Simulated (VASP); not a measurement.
Wanted: the native input for a VASP 6.6.1 run.

```
Task                   : single point
Functional             : PBEsol
Potentials or basis    : VASP PAW PBE potentials, release 64 (Ga_d, Cu)
Cutoff                 : 520 eV
k mesh                 : 8 × 8 × 4
Occupations            : fermi-dirac, width 0.05 eV
Spin                   : no spin polarisation
Dipole correction      : no
Further INCAR settings : ALGO = Normal; EDIFF = 1e-07; NBANDS = 26
```

The structure of Ga2Cu lies in POSCAR:

```
Ga2Cu
1.0
    2.7918006280     -0.0000524660      0.0020682951
   -0.0000524660      2.7917938608     -0.0018999273
    0.0042674117     -0.0039200267      5.7683958151
Ga Cu
2 1
Direct
    0.5272844094      0.5137556880      0.2674238690
    0.5297513092      0.5114785685      0.7002067076
    0.0285248714      0.0126177036     -0.0161859666
```

One way to write it, as run:

INCAR

```
SYSTEM = Ga2Cu
PREC = Accurate
ENCUT = 520
EDIFF = 1E-7
ISMEAR = -1
SIGMA = 0.05
LREAL = .False.
LASPH = .True.
NELM = 100
ALGO = Normal
ISIF = 2
LWAVE = .False.
LCHARG = .True.
GGA = PS
LELF = .True.
LVHAR = .True.
NBANDS = 26
```

KPOINTS

```
Automatic mesh
0
Gamma
  8 8 4
  0 0 0
```

Potentials or basis: VASP PAW PBE potentials, release 64 (Ga_d, Cu).

Launch:

```console
$ cat potpaw_PBE.64/Ga_d/POTCAR potpaw_PBE.64/Cu/POTCAR > POTCAR
$ mpirun -np 1 vasp_std > vasp.out
```

It gave:

* Pressure: 0.2 GPa
* Largest force: 0.019 eV/Å
* Band gap on the k mesh: zero (an odd number of electrons rules out a gap without spin polarisation)

Caveat: the PAW data sets were made with another functional, which shifts forces and pressure a little.

It took 86 s on 1 thread of Intel(R) Xeon(R) Platinum 8488C (Sapphire Rapids), on a shared host, peak memory 0.27 GiB.
